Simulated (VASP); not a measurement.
# Ru4N in VASP: a series of runs

Runs on Ru4N. Level: PBEsol. Tasks: relaxation of the atoms.

Program: VASP 6.6.1. These are calculated values, not measurements. Logs are shortened: lines on timing, memory, paths and dates and some standing lists are left out, and cuts for length are marked.

### 1 The cell of the first run

The cell holds a slab with vacuum, 5 atoms: a = 2.690 Å, b = 2.690 Å, c = 25.378 Å, α = 90.00°, β = 90.00°, γ = 120.00°.

### 2 Relaxation of the atoms, PBEsol

INCAR

```
PREC = Accurate
ENCUT = 520
EDIFF = 1E-7
ISMEAR = 0
SIGMA = 0.1
LREAL = F
LASPH = T
NELM = 100
ALGO = Normal
ISIF = 2
LWAVE = F
LCHARG = F
LDIPOL = T
IDIPOL = 3
DIPOL = 0.5 0.5 0.502
GGA = PS
IBRION = 2
NSW = 90
EDIFFG = -0.03
```

KPOINTS

```
regular mesh
0
Gamma
  12 12 1
```

POSCAR

```
Ru4N
1.0
    2.6895239996      0.0000000000      0.0000000000
   -1.3447619998      2.3291961078      0.0000000000
    0.0000000000      0.0000000000     25.3778814278
Ru N
4 1
Selective dynamics
Direct
    0.6666666667      0.3333333333      0.3349373360  F F F
    0.3333333333      0.6666666667      0.4187095170  F F F
    0.6666666667      0.3333333333      0.5021381690  T T T
    0.3333333333      0.6666666667      0.5831114173  T T T
    0.3333333333      0.6666666667      0.6690129929  T T T
```

Potentials or basis: VASP PAW PBE potentials, release 64 (Ru_pv, N).

Launch:

```sh
> cat potpaw_PBE.64/Ru_pv/POTCAR potpaw_PBE.64/N/POTCAR > POTCAR
> mpirun -np 1 vasp_std > vasp.out
```

OUTCAR:

```text
PREC = Accurate
   ENCUT = 520
   EDIFF = 1E-7
   ISMEAR = 0
   LREAL = F
   LASPH = T
   NELM = 100
   ISIF = 2
   GGA = PS
   IBRION = 2
   NSW = 90
   EDIFFG = -0.03

 ion  position               nearest neighbor table
   1  0.667  0.333  0.335-   2 2.63   2 2.63   2 2.63
   2  0.333  0.667  0.419-   3 2.63   3 2.63   3 2.63   1 2.63   1 2.63   1 2.63
   3  0.667  0.333  0.502-   4 2.58   4 2.58   4 2.58   2 2.63   2 2.63   2 2.63
   4  0.333  0.667  0.583-   5 2.18   3 2.58   3 2.58   3 2.58
   5  0.333  0.667  0.669-   4 2.18

  LATTYP: Found a hexagonal cell.
 ALAT       =     2.6895239996
 C/A-ratio  =     9.4358263513

  Lattice vectors:

 A1 = (   2.6895239996,   0.0000000000,   0.0000000000)
 A2 = (  -1.3447619998,   2.3291961078,   0.0000000000)
 A3 = (   0.0000000000,   0.0000000000,  25.3778814278)

Analysis of symmetry for initial positions (statically):
=====================================================================
 Subroutine PRICEL returns:
 Original cell was already a primitive cell.

 Routine SETGRP: Setting up the symmetry group for a
 hexagonal supercell.

 Subroutine GETGRP returns: Found  6 space group operations
 (whereof  6 operations were pure point group operations)
 out of a pool of 24 trial point group operations.

The static configuration has the point symmetry C_3v.

Analysis of symmetry for dynamics (positions and initial velocities):
=====================================================================
 Subroutine PRICEL returns:
 Original cell was already a primitive cell.

 Routine SETGRP: Setting up the symmetry group for a
 hexagonal supercell.

 Subroutine GETGRP returns: Found  6 space group operations
 (whereof  6 operations were pure point group operations)
 out of a pool of 24 trial point group operations.

The dynamic configuration has the point symmetry C_3v.

Analysis of constrained symmetry for selective dynamics:
=====================================================================
 Subroutine PRICEL returns:
 Original cell was already a primitive cell.

 Routine SETGRP: Setting up the symmetry group for a
 hexagonal supercell.

 Subroutine GETGRP returns: Found  6 space group operations
 (whereof  6 operations were pure point group operations)
 out of a pool of 24 trial point group operations.

The constrained configuration has the point symmetry C_3v.

 Subroutine INISYM returns: Found  6 space group operations
 (whereof  6 operations are pure point group operations),
 and found     1 'primitive' translations

----------------------------------------------------------------------------------------

                                     Primitive cell

  volume of cell :     158.9779

  direct lattice vectors                    reciprocal lattice vectors
     2.689524000  0.000000000  0.000000000     0.371813005  0.214666338  0.000000000
    -1.344762000  2.329196108  0.000000000     0.000000000  0.429332677  0.000000000
     0.000000000  0.000000000 25.377881428     0.000000000  0.000000000  0.039404392

  length of vectors
     2.689524000  2.689524000 25.377881428     0.429332677  0.429332677  0.039404392

  position of ions in fractional coordinates (direct lattice)
     0.666666667  0.333333333  0.334937336
     0.333333333  0.666666667  0.418709517
     0.666666667  0.333333333  0.502138169
     0.333333333  0.666666667  0.583111417
     0.333333333  0.666666667  0.669012993

  ion indices of the primitive-cell ions
   primitive index   ion index
                 1           1
                 2           2
                 3           3
                 4           4
                 5           5

----------------------------------------------------------------------------------------

 KPOINTS: regular mesh

Automatic generation of k-mesh.
 Grid dimensions read from file:
 generate k-points for:   12   12    1

 Generating k-lattice:

  Cartesian coordinates                     Fractional coordinates (reciprocal lattice)
     0.030984417  0.017888862  0.000000000     0.083333333  0.000000000  0.000000000
     0.000000000  0.035777723  0.000000000     0.000000000  0.083333333  0.000000000
     0.000000000  0.000000000  0.039404392     0.000000000  0.000000000  1.000000000

  Length of vectors
     0.035777723  0.035777723  0.039404392

  Shift w.r.t. Gamma in fractional coordinates (k-lattice)
     0.000000000  0.000000000  0.000000000

 Subroutine IBZKPT returns following result:
 ===========================================

 Found     19 irreducible k-points:

 Following reciprocal coordinates:
            Coordinates               Weight
  0.000000  0.000000  0.000000      1.000000
  0.083333  0.000000  0.000000      6.000000
  0.166667  0.000000  0.000000      6.000000
  0.250000  0.000000  0.000000      6.000000
  0.333333  0.000000  0.000000      6.000000
  0.416667  0.000000  0.000000      6.000000
[... 11 lines left out ...]
  0.333333  0.250000  0.000000     12.000000
  0.333333  0.333333  0.000000      2.000000
   k-points           NKPTS =     19   k-points in BZ     NKDIM =     19   number of bands    NBANDS=     36
   number of dos      NEDOS =    301   number of ions     NIONS =      5
   total plane-waves  NPLWV =  76800
   dimension x,y,z NGX =    20 NGY =   20 NGZ =  192
   dimension x,y,z NGXF=    40 NGYF=   40 NGZF=  384
   ions per type =               4   1
   NGX,Y,Z   is equivalent  to a cutoff of  12.36, 12.36, 12.58 a.u.
   NGXF,Y,Z  is equivalent  to a cutoff of  24.72, 24.72, 25.16 a.u.
 SYSTEM =  unknown system
   PREC   = accura    normal or accurate (medium, high low for compatibility)
   ISTART =      0    job   : 0-new  1-cont  2-samecut
   ICHARG =      2    charge: 1-file 2-atom 10-const
   ISPIN  =      1    spin polarized calculation?
   LNONCOLLINEAR =      F non collinear calculations
   LSORBIT =      F    spin-orbit coupling
   LASPH  =      T    aspherical Exc in radial PAW
   ENCUT  =  520.0 eV  38.22 Ry    6.18 a.u.   5.00  5.00 47.19*2*pi/ulx,y,z
   NELM   =    100;   NELMIN=  2; NELMDL= -5     # of ELM steps
   EDIFF  = 0.1E-06   stopping-criterion for ELM
   LREAL  =      F    real-space projection
   EDIFFG = -.3E-01   stopping-criterion for IOM
   NSW    =     90    number of steps for IOM
   IBRION =      2    ionic relax: 0-MD 1-quasi-New 2-CG
   NFREE  =      1    steps in history (QN), initial steepest desc. (CG)
   ISIF   =      2    stress and relaxation
   ISYM   =      2    0-nonsym 1-usesym 2-fastsym
   POTIM  = 0.5000    time-step for ionic-motion
   TEBEG  =    0.0;   TEEND  =   0.0 temperature during run
   PSTRESS=    0.0 pullay stress
   NELECT =      61.0000    total number of electrons
   NUPDOWN=      -1.0000    fix difference up-down
   EMIN   =  10.00;   EMAX   =-10.00  energy-range for DOS
   EFERMI =   0.00;   METHOD = LEGACY
   ISMEAR =     0;   SIGMA  =   0.10  broadening in eV -4-tet -1-fermi 0-gaus
   EFERMI_NEDOS =   21; number of points for ismear=-14 and -15
   IALGO  =     38    algorithm
   IMIX   =      4    mixing-type and parameters
     AMIX     =   0.40;   BMIX     =  1.00
     AMIX_MAG =   1.60;   BMIX_MAG =  1.00
  volume/ion in A,a.u.               =      31.80       214.57
  Fermi-wavevector in a.u.,A,eV,Ry     =   1.189613  2.248043 19.254692  1.415180
  Thomas-Fermi vector in A             =   2.325717
   LORBIT       =      0    0 simple, 1 ext, 2 COOP (PROOUT), +10 PAW based schemes
   GGA     = PS    functional components
   LHFCALC =     F    Hartree Fock is set to
   AEXX    =    0.0000 exact exchange contribution
   IVDW    =     0    specifies the selected vdW correction
   LEPSILON=     F    determine dielectric tensor
   LRPA    =     F    only Hartree local field effects (RPA)
 conjugate gradient relaxation of ions
 non-spin polarized calculation
 Gauss-broadening in eV      SIGMA  =   0.10
  energy-cutoff  :      520.00
  volume of cell :      158.98
 maximum number of plane-waves:      4335
 NGX is ok and might be reduce to    20
   NGX =  9   NGY =  9   NGZ = 95

--------------------------------------- Ionic step        1  -------------------------------------------

 number of electron      61.0000002 magnetization

 Free energy of the ion-electron system (eV)
  ---------------------------------------------------
  ext. energy  EPLUGINS =         0.00000000
  ---------------------------------------------------
  free energy    TOTEN  =       -43.47888805 eV

  energy without entropy =      -43.44904434  energy(sigma->0) =      -43.46396620

------------------------ aborting loop because EDIFF is reached ----------------------------------------

  FORCE on cell =-STRESS in cart. coord.  units (eV):
  Direction    XX          YY          ZZ          XY          YZ          ZX
  --------------------------------------------------------------------------------------
  -------------------------------------------------------------------------------------
  Total       -4.5467159     -4.5467159     -7.1648740      0.0000000      0.0000000     -0.0000000
  in kB      -45.8217377    -45.8217377    -72.2074978      0.0000000      0.0000000     -0.0000000
  external PRESSURE =     -54.6169911 kB  Pullay stress =       0.0000000 kB
[... 98 lines left out ...]
  FREE ENERGIE OF THE ION-ELECTRON SYSTEM (eV)
  ---------------------------------------------------
  free  energy   TOTEN  =       -41.8674180320 eV

  energy  without entropy=      -41.8466039512  energy(sigma->0) =      -41.85701099

 dipolmoment           0.000000      0.000000     -0.002707 electrons x Angstroem

[... ionic steps 4 to 9 ...]

--------------------------------------- Ionic step       10  -------------------------------------------

 number of electron      61.0000005 magnetization

------------------------ aborting loop because EDIFF is reached ----------------------------------------
[... 73 lines left out ...]
--------------------------------------- Ionic step       12  -------------------------------------------

 number of electron      61.0000006 magnetization

 dipolmoment           0.000000      0.000000      0.058610 electrons x Angstroem

 Free energy of the ion-electron system (eV)
  ---------------------------------------------------
  ext. energy  EPLUGINS =         0.00000000
  ---------------------------------------------------
  free energy    TOTEN  =       -45.55906199 eV

  energy without entropy =      -45.53837785  energy(sigma->0) =      -45.54871992

 E-fermi :   0.8642     XC(G=0):  -6.1914

 val. band max:        0.8303784536   @ k =   0.0833   0.0000   0.0000
 cond. band min:       0.8759868379   @ k =   0.5000   0.0000   0.0000
 fundamental gap:      0.0456083843
 Fermi energy:         0.8641663147

 k-point     1 :       0.0000    0.0000    0.0000
  band No.  band energies     occupation
      1     -43.3651      2.00000
      2     -42.7175      2.00000
      3     -42.0722      2.00000
      4     -42.0722      2.00000
      5     -41.9740      2.00000
      6     -41.9691      2.00000
[... 730 lines left out ...]
     35       2.1667      0.00000
     36       5.0605      0.00000

------------------------ aborting loop because EDIFF is reached ----------------------------------------

 vacuum level on the upper side and lower side of the slab       (xc-potential included)         0.721        -0.924

  FORCE on cell =-STRESS in cart. coord.  units (eV):
  Direction    XX          YY          ZZ          XY          YZ          ZX
  --------------------------------------------------------------------------------------
  -------------------------------------------------------------------------------------
  Total       -0.8802854     -0.8802854     -1.7058244      0.0000000      0.0000000      0.0000000
  in kB       -8.8715039     -8.8715039    -17.1912743      0.0000000      0.0000000      0.0000000
  external PRESSURE =     -11.6447607 kB  Pullay stress =       0.0000000 kB
[... 20 lines left out ...]
  FREE ENERGIE OF THE ION-ELECTRON SYSTEM (eV)
  ---------------------------------------------------
  free  energy   TOTEN  =       -45.5590619933 eV

  energy  without entropy=      -45.5383778517  energy(sigma->0) =      -45.54871992

 reached required accuracy - stopping structural energy minimisation

 vacuum level on the upper side and lower side of the slab         7.760         6.078
```

Run time: 17 min. Hardware: 1 thread of Intel Xeon 6975P-C (Granite Rapids), shared host; peak memory 0.31 GiB.

What came out:

- Free energy: -45.5591 eV
- Band gap on the k mesh: zero (an odd number of electrons rules out a gap without spin polarisation)

Final structure:
```
CELL_PARAMETERS angstrom
2.68952 0.00000 0.00000
-1.34476 2.32920 0.00000
0.00000 0.00000 25.37788
ATOMIC_POSITIONS crystal
Ru 0.66667 0.33333 0.33494
Ru 0.33333 0.66667 0.41871
Ru 0.66667 0.33333 0.50014
Ru 0.33333 0.66667 0.59458
N 0.33333 0.66667 0.65949
```

Caveat: the PAW data sets were made with another functional, which shifts forces and pressure a little.

### 3 Relaxation of the atoms, PBEsol

INCAR

```
PREC     = Accurate       # precision mode
ENCUT    = 520            # plane-wave cutoff, eV
EDIFF    = 1E-6           # SCF threshold, eV
ISMEAR   = 0              # smearing method
SIGMA    = 0.1            # smearing width, eV
LREAL    = F              # projectors in reciprocal space
LASPH    = T              # aspherical terms in the spheres
NELM     = 60             # most SCF steps
ALGO     = Normal         # electronic algorithm
ISIF     = 2              # what is computed and relaxed
LWAVE    = F              # write WAVECAR
LCHARG   = F              # write CHGCAR
LDIPOL   = T            
IDIPOL   = 3            
DIPOL    = 0.5 0.5 0.496
GGA      = PS             # functional
IBRION   = 2              # ionic algorithm
NSW      = 90             # ionic steps
EDIFFG   = -0.03          # ionic threshold
```

KPOINTS is that of step 2.

Changes to POSCAR since step 2:

```diff
@@ -13,2 +13,2 @@
     0.3333333333      0.6666666667      0.5831114173  T T T
-    0.3333333333      0.6666666667      0.6690129929  T T T
+    0.0000000000      0.0000000000      0.6430060939  T T T
```

Potentials or basis: VASP PAW PBE potentials, release 64 (Ru_pv, N).

Launch:

```sh
> cat potpaw_PBE.64/Ru_pv/POTCAR potpaw_PBE.64/N/POTCAR > POTCAR
> mpirun -np 1 vasp_std > vasp.out
```

It took 17 min on 1 thread of Intel Xeon 6975P-C (Granite Rapids), shared host; peak memory 0.31 GiB.

Results (log left out):

```yaml
Free_energy: -46.6358 eV
Energy_gained_by_relaxing: 201.6 meV/atom
Ionic_steps: 14
Band_gap_on_the_k_mesh: zero (an odd number of electrons rules out a gap without spin polarisation)
```

The path:
```
step  energy change (eV)  largest force on free atoms (eV/Å)  pressure (GPa)
   1              0.0000                              6.2007           -3.09
   2             -0.7774                              2.7143            2.87
   3             -1.0007                              0.2476           -0.51
   4             -1.0005                              0.2949           -0.38
   5             -1.0030                              0.1674           -0.41
   6             -1.0035                              0.2165           -0.44
   7             -1.0050                              0.1301           -0.73
   8             -1.0050                              0.1589           -0.78
   9             -1.0063                              0.1140           -0.88
  10             -1.0070                              0.1217           -1.03
  11             -1.0077                              0.0534           -1.06
  12             -1.0077                              0.0482           -1.07
  13             -1.0077                              0.0447           -1.21
  14             -1.0078                              0.0014           -1.14
```

Final structure:
```
Ru N
1.0
     2.68952    0.00000    0.00000
    -1.34476    2.32920    0.00000
     0.00000    0.00000   25.37788
Ru N
4 1
Direct
  0.66667 0.33333 0.33494
  0.33333 0.66667 0.41871
  0.66667 0.33333 0.50035
  0.33333 0.66667 0.59306
  0.00000 0.00000 0.63966
```

Levels at points of the mesh, in eV from the Fermi level:
```
           k point  band 28  band 29  band 30  band 31  band 32  band 33
(0.00, 0.00, 0.00)    -1.57    -1.37    -1.37    -0.75    -0.75    -0.02
(0.50, 0.00, 0.00)    -0.35     0.71     0.89     1.05     1.37     1.41
```

Caveat: the PAW data sets were made with another functional, which shifts forces and pressure a little.

The gap in the log of VASP goes by the Fermi energy; the results here count the filled bands.